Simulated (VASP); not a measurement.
A run of VASP 6.6.1 is set up as follows.

The input INCAR:

```
PREC = Accurate
ENCUT = 520
EDIFF = 1E-7
ISMEAR = 1
SIGMA = 0.117
LREAL = Auto
LASPH = True
NELM = 100
ALGO = Fast
ISIF = 2
LWAVE = False
LCHARG = False
GGA = PE
NBANDS = 78
```

Contents of KPOINTS:

```
regular mesh
0
Gamma
  2 2 2
```

POSCAR

```
Ba4Zn4S4O3
1.0
    7.9047420000      0.0000003100      0.0000000000
    1.9761857500     -6.4115919200      0.0000000000
    0.0000000000      0.0000000000     -6.1027870000
Ba Zn S O
4 4 4 3
Direct
    0.2072628178      0.2416148881      0.7550191413
    0.3292504880      0.7645343252      0.2493354266
    0.6666129210      0.2388165413      0.7525401100
    0.7957980134      0.7685021611      0.2498597772
    0.0280625653      0.8679025550      0.7372230097
    0.4487878242      0.1922699003      0.2492687357
    0.5524407726      0.8022374530      0.7473806639
    0.9591636204      0.1909183106      0.2728407529
    0.3377069359      0.6318691450      0.7497377837
    0.1523992118      0.3857909359      0.2539993613
    0.8479014735      0.6151575634      0.7510363708
    0.6629266290      0.3684830905      0.2508768535
    0.0250404372     -0.0767944995      0.1534767640
    0.4967539845      0.0078387949     -0.0068503128
    0.4961787383      0.0100238996      0.5062650884
```

Potentials or basis: VASP PAW PBE potentials, release 64 (Ba_sv, Zn, S, O).

Launch:

```sh
$ cat potpaw_PBE.64/Ba_sv/POTCAR potpaw_PBE.64/Zn/POTCAR potpaw_PBE.64/S/POTCAR potpaw_PBE.64/O/POTCAR > POTCAR
$ mpirun -np 1 vasp_std > vasp.out
```

Question: Predict the band gap on the k mesh.

Answer: 1.04 eV, indirect (least direct gap 1.17 eV).

Question: What does it give for the largest force?

Answer: 1.278 eV/Å.

Forces on the atoms (eV/Å):
```
Ba  -0.118  0.015 -0.110
Ba   0.125  0.092 -0.140
Ba   0.154 -0.013 -0.083
Ba  -0.134  0.072 -0.147
Zn   0.016  0.078  0.055
Zn   0.027 -0.112 -0.053
Zn   0.005  0.067 -0.036
Zn  -0.033  0.016 -0.361
S   -0.001 -0.021 -0.042
S   -0.019  0.020 -0.106
S    0.011 -0.053 -0.057
S   -0.001  0.009 -0.070
O   -0.030 -0.248  1.253
O    0.001  0.059 -0.075
O   -0.002  0.020 -0.027
```

Caveat: the k mesh is coarse (spacing up to 0.51 Å⁻¹), so the values aren't converged; spin-orbit coupling is left out, which moves the levels of the heavy elements. PBE gaps usually lie below the measured ones, often by a third to a half.

Timing: the PBE single point behind this (15 atoms in its input) took 4.9 min (wall time) on one MPI rank of Intel Xeon 6975P-C (Granite Rapids). The host was shared with other jobs, which can slow a run.
